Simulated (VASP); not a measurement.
# Cs3GaF6 (Fm-3m) in VASP: single point with PBEsol

Aim: the single point of Cs3GaF6 with PBEsol.

Everything below comes from runs of VASP 6.6.1. Logs are shortened: lines on timing, memory, paths and dates and some standing lists are left out, and cuts for length are marked.

## (1) The cell of the first run

It takes space group Fm-3m (No. 225, cubic). Conventional cell: a = 9.355 Å, b = 9.355 Å, c = 9.355 Å, α = 90.00°, β = 90.00°, γ = 90.00°. Within 4.4 Å of Cs (site symmetry -43m) lie 12 F at 3.34 Å and 4 Cs at 4.05 Å and 4 Ga at 4.05 Å. Within 3.6 Å of Cs (site symmetry m-3m) lie 6 F at 2.77 Å. Within 2.5 Å of Ga (site symmetry m-3m) lie 6 F at 1.91 Å. Within 2.5 Å of F (site symmetry 4mm) lie 1 Ga at 1.91 Å.

## (2) Single point, PBEsol

The input, INCAR:

```
ALGO = Normal
EDIFF = 1E-6
ENCUT = 910
GGA = PS
GGA_COMPAT = False
ISIF = 2
ISMEAR = 0
LASPH = True
LCHARG = False
LREAL = False
LWAVE = False
NBANDS = 52
NELM = 120
PREC = Accurate
SIGMA = 0.02
```

The input, KPOINTS:

```
k-points
0
Gamma
  4 4 4
```

The input, POSCAR:

```
Cs3GaF6
1.0
    0.0000000000      4.6773927249      4.6773927249
    4.6773927249      0.0000000000      4.6773927249
    4.6773927249      4.6773927249      0.0000000000
Cs Ga F
3 1 6
Direct
    0.7500000000      0.7500000000      0.7500000000
    0.2500000000      0.2500000000      0.2500000000
    0.0000000000      0.0000000000      0.0000000000
    0.5000000000      0.5000000000      0.5000000000
    0.2959187266      0.7040812734      0.7040812734
    0.7040812734      0.2959187266      0.7040812734
    0.7040812734      0.2959187266      0.2959187266
    0.2959187266      0.7040812734      0.2959187266
    0.7040812734      0.7040812734      0.2959187266
    0.2959187266      0.2959187266      0.7040812734
```

Potentials or basis: VASP PAW PBE potentials, release 64 (Cs_sv, Ga_d, F_h).

Launch:

```console
cat potpaw_PBE.64/Cs_sv/POTCAR potpaw_PBE.64/Ga_d/POTCAR potpaw_PBE.64/F_h/POTCAR > POTCAR
mpirun -np 1 vasp_std > vasp.out
```

OUTCAR:

```text
EDIFF = 1E-6
   ENCUT = 910
   GGA = PS
   ISIF = 2
   ISMEAR = 0
   LASPH = True
   LREAL = False
   NELM = 120
   PREC = Accurate

 ion  position               nearest neighbor table
   1  0.750  0.750  0.750-
   2  0.250  0.250  0.250-
   3  0.000  0.000  0.000-
   4  0.500  0.500  0.500-   5 1.91   6 1.91   7 1.91   8 1.91   9 1.91  10 1.91
   5  0.296  0.704  0.704-   4 1.91
   6  0.704  0.296  0.704-   4 1.91
   7  0.704  0.296  0.296-   4 1.91
   8  0.296  0.704  0.296-   4 1.91
   9  0.704  0.704  0.296-   4 1.91
  10  0.296  0.296  0.704-   4 1.91

  LATTYP: Found a face centered cubic cell.
 ALAT       =     9.3547854498

  Lattice vectors:

 A1 = (   0.0000000000,   4.6773927249,   4.6773927249)
 A2 = (   4.6773927249,   0.0000000000,   4.6773927249)
 A3 = (   4.6773927249,   4.6773927249,   0.0000000000)

Analysis of symmetry for initial positions (statically):
=====================================================================
 Subroutine PRICEL returns:
 Original cell was already a primitive cell.

 Routine SETGRP: Setting up the symmetry group for a
 face centered cubic supercell.

 Subroutine GETGRP returns: Found 48 space group operations
 (whereof 48 operations were pure point group operations)
 out of a pool of 48 trial point group operations.

The static configuration has the point symmetry O_h .

Analysis of symmetry for dynamics (positions and initial velocities):
=====================================================================
 Subroutine PRICEL returns:
 Original cell was already a primitive cell.

 Routine SETGRP: Setting up the symmetry group for a
 face centered cubic supercell.

 Subroutine GETGRP returns: Found 48 space group operations
 (whereof 48 operations were pure point group operations)
 out of a pool of 48 trial point group operations.

The dynamic configuration has the point symmetry O_h .

 Subroutine INISYM returns: Found 48 space group operations
 (whereof 48 operations are pure point group operations),
 and found     1 'primitive' translations

[... 96 lines left out ...]
   NSW    =      0    number of steps for IOM
   IBRION =     -1    ionic relax: 0-MD 1-quasi-New 2-CG
   NFREE  =      0    steps in history (QN), initial steepest desc. (CG)
   ISIF   =      2    stress and relaxation
   ISYM   =      2    0-nonsym 1-usesym 2-fastsym
   POTIM  = 0.5000    time-step for ionic-motion
   TEBEG  =    0.0;   TEEND  =   0.0 temperature during run
   PSTRESS=    0.0 pullay stress
   NELECT =      82.0000    total number of electrons
   NUPDOWN=      -1.0000    fix difference up-down
   EMIN   =  10.00;   EMAX   =-10.00  energy-range for DOS
   EFERMI =   0.00;   METHOD = LEGACY
   ISMEAR =     0;   SIGMA  =   0.02  broadening in eV -4-tet -1-fermi 0-gaus
   EFERMI_NEDOS =   21; number of points for ismear=-14 and -15
   IALGO  =     38    algorithm
   IMIX   =      4    mixing-type and parameters
     AMIX     =   0.40;   BMIX     =  1.00
     AMIX_MAG =   1.60;   BMIX_MAG =  1.00
  volume/ion in A,a.u.               =      20.47       138.11
  Fermi-wavevector in a.u.,A,eV,Ry     =   1.206884  2.280681 19.817832  1.456570
  Thomas-Fermi vector in A             =   2.342538
   LORBIT       =      0    0 simple, 1 ext, 2 COOP (PROOUT), +10 PAW based schemes
   GGA     = PS    functional components
   LHFCALC =     F    Hartree Fock is set to
   AEXX    =    0.0000 exact exchange contribution
   IVDW    =     0    specifies the selected vdW correction
   LEPSILON=     F    determine dielectric tensor
   LRPA    =     F    only Hartree local field effects (RPA)
 non-spin polarized calculation
 Gauss-broadening in eV      SIGMA  =   0.02
  energy-cutoff  :      910.00
  volume of cell :      204.66
 maximum number of plane-waves:     12776
 NGX is ok and might be reduce to    70
   NGX = 33   NGY = 33   NGZ = 33

 number of electron      81.9999995 magnetization

 Free energy of the ion-electron system (eV)
  ---------------------------------------------------
  ext. energy  EPLUGINS =         0.00000000
  ---------------------------------------------------
  free energy    TOTEN  =       -45.92079158 eV

  energy without entropy =      -45.92079158  energy(sigma->0) =      -45.92079158

 E-fermi :  -1.3100     XC(G=0):  -9.0708

 val. band max:       -1.4079826269   @ k =   0.5000   0.0000   0.0000
 cond. band min:       4.6035842929   @ k =   0.0000   0.0000   0.0000
 fundamental gap:      6.0115669198
 Fermi energy:        -1.3099658018

 k-point     1 :       0.0000    0.0000    0.0000
  band No.  band energies     occupation
      1     -21.5161      2.00000
      2     -20.8956      2.00000
      3     -20.8956      2.00000
      4     -20.8956      2.00000
      5     -20.8000      2.00000
      6     -20.8000      2.00000
[... 429 lines left out ...]
     51       8.5026      0.00000
     52       9.1060      0.00000

------------------------ aborting loop because EDIFF is reached ----------------------------------------

  FORCE on cell =-STRESS in cart. coord.  units (eV):
  Direction    XX          YY          ZZ          XY          YZ          ZX
  --------------------------------------------------------------------------------------
  -------------------------------------------------------------------------------------
  Total       -0.2572683     -0.2572683     -0.2572683      0.0000000     -0.0000000      0.0000000
  in kB       -2.0139808     -2.0139808     -2.0139808      0.0000000     -0.0000000      0.0000000
  external PRESSURE =      -2.0139808 kB  Pullay stress =       0.0000000 kB

 VOLUME and BASIS-vectors are now :
 -----------------------------------------------------------------------------
  energy-cutoff  :      910.00
  volume of cell :      204.66
      direct lattice vectors                 reciprocal lattice vectors
     0.000000000  4.677392725  4.677392725    -0.106897160  0.106897160  0.106897160
     4.677392725  0.000000000  4.677392725     0.106897160 -0.106897160  0.106897160
     4.677392725  4.677392725  0.000000000     0.106897160  0.106897160 -0.106897160

 POSITION                                       TOTAL-FORCE (eV/Angst)
 -----------------------------------------------------------------------------------
      7.01609      7.01609      7.01609        -0.000000      0.000000     -0.000000
      2.33870      2.33870      2.33870        -0.000000     -0.000000      0.000000
      0.00000      0.00000      0.00000        -0.000000     -0.000000     -0.000000
      4.67739      4.67739      4.67739        -0.000000     -0.000000     -0.000000
      6.58653      4.67739      4.67739         0.044650     -0.000000      0.000000
      4.67739      6.58653      4.67739        -0.000000      0.044650      0.000000
      2.76826      4.67739      4.67739        -0.044650     -0.000000      0.000000
      4.67739      2.76826      4.67739        -0.000000     -0.044650      0.000000
      4.67739      4.67739      6.58653        -0.000000     -0.000000      0.044650
      4.67739      4.67739      2.76826        -0.000000     -0.000000     -0.044650
 -----------------------------------------------------------------------------------
    total drift:                                0.000000     -0.000000     -0.000000

  FREE ENERGIE OF THE ION-ELECTRON SYSTEM (eV)
  ---------------------------------------------------
  free  energy   TOTEN  =       -45.9207915756 eV

  energy  without entropy=      -45.9207915756  energy(sigma->0) =      -45.92079158
```

OSZICAR:

```text
N       E                     dE             d eps       ncg     rms          rms(c)
DAV:   1     0.129163415614E+04    0.12916E+04   -0.51072E+04   900   0.256E+03
DAV:   2     0.262739018422E+03   -0.10289E+04   -0.96847E+03  1016   0.654E+02
DAV:   3    -0.250686013988E+02   -0.28781E+03   -0.28099E+03  1084   0.239E+02
DAV:   4    -0.498309495575E+02   -0.24762E+02   -0.24584E+02  1076   0.744E+01
DAV:   5    -0.507964868853E+02   -0.96554E+00   -0.96183E+00  1144   0.132E+01    0.121E+01
DAV:   6    -0.460155949692E+02    0.47809E+01   -0.16415E+01  1280   0.337E+01    0.405E+00
DAV:   7    -0.460239759700E+02   -0.83810E-02   -0.29895E+00  1020   0.733E+00    0.334E+00
DAV:   8    -0.459353725519E+02    0.88603E-01   -0.42337E-01  1208   0.456E+00    0.804E-01
DAV:   9    -0.459166416850E+02    0.18731E-01   -0.99581E-02  1280   0.201E+00    0.258E-01
DAV:  10    -0.459204875627E+02   -0.38459E-02   -0.21044E-02  1040   0.658E-01    0.820E-02
DAV:  11    -0.459207843835E+02   -0.29682E-03   -0.10732E-03  1216   0.188E-01    0.538E-02
DAV:  12    -0.459207819153E+02    0.24681E-05   -0.27044E-04  1248   0.124E-01    0.128E-02
DAV:  13    -0.459207907941E+02   -0.88787E-05   -0.54994E-05  1112   0.394E-02    0.473E-03
DAV:  14    -0.459207918334E+02   -0.10393E-05   -0.42382E-06   984   0.115E-02    0.261E-03
DAV:  15    -0.459207915756E+02    0.25779E-06   -0.51433E-07   600   0.611E-03
   1 F= -.45920792E+02 E0= -.45920792E+02  d E =-.527547E-13
```

stdout:

```text
POSCAR found type information on POSCAR CsGaF
 POSCAR found :  3 types and      10 ions
 scaLAPACK will be used
 -----------------------------------------------------------------------------
|                                                                             |
|                                                                             |
|     You enforced a specific xc type in the INCAR file but a different       |
|     I HOPE YOU KNOW WHAT YOU ARE DOING!                                     |
|                                                                             |
 -----------------------------------------------------------------------------

 LDA part: xc-table for (Slater+PW92), standard interpolation
 POSCAR, INCAR and KPOINTS ok, starting setup
 FFT: planning ... GRIDC
 FFT: planning ... GRID_SOFT
 FFT: planning ... GRID
 WAVECAR not read
 entering main loop
```

Wall time 8.2 min (1 thread of Intel Xeon Platinum 8259CL at 2.50GHz (Skylake/Cascade Lake), shared host); peak memory 0.76 GiB.

Results:

```yaml
Free_energy: -45.9208 eV
Pressure: -0.2 GPa
Largest_force: 0.045 eV/Å
Band_gap_on_the_k_mesh: 6.01 eV (least direct gap 6.10 eV)
```

Forces in eV/Å, atoms in the order of the input:
```
Cs   0.000  0.000  0.000
Cs   0.000  0.000  0.000
Cs   0.000  0.000  0.000
Ga   0.000  0.000  0.000
F    0.045  0.000  0.000
F    0.000  0.045  0.000
F   -0.045  0.000  0.000
F    0.000 -0.045  0.000
F    0.000  0.000  0.045
F    0.000  0.000 -0.045
```

Caveat: the cutoff is under 1.25 times the usual one of these potentials, so pressure, stress and relaxed cells hold a basis-set (Pulay) error; the PAW data sets were made with another functional, which shifts forces and pressure a little; spin-orbit coupling is left out, which moves the levels of the heavy elements.
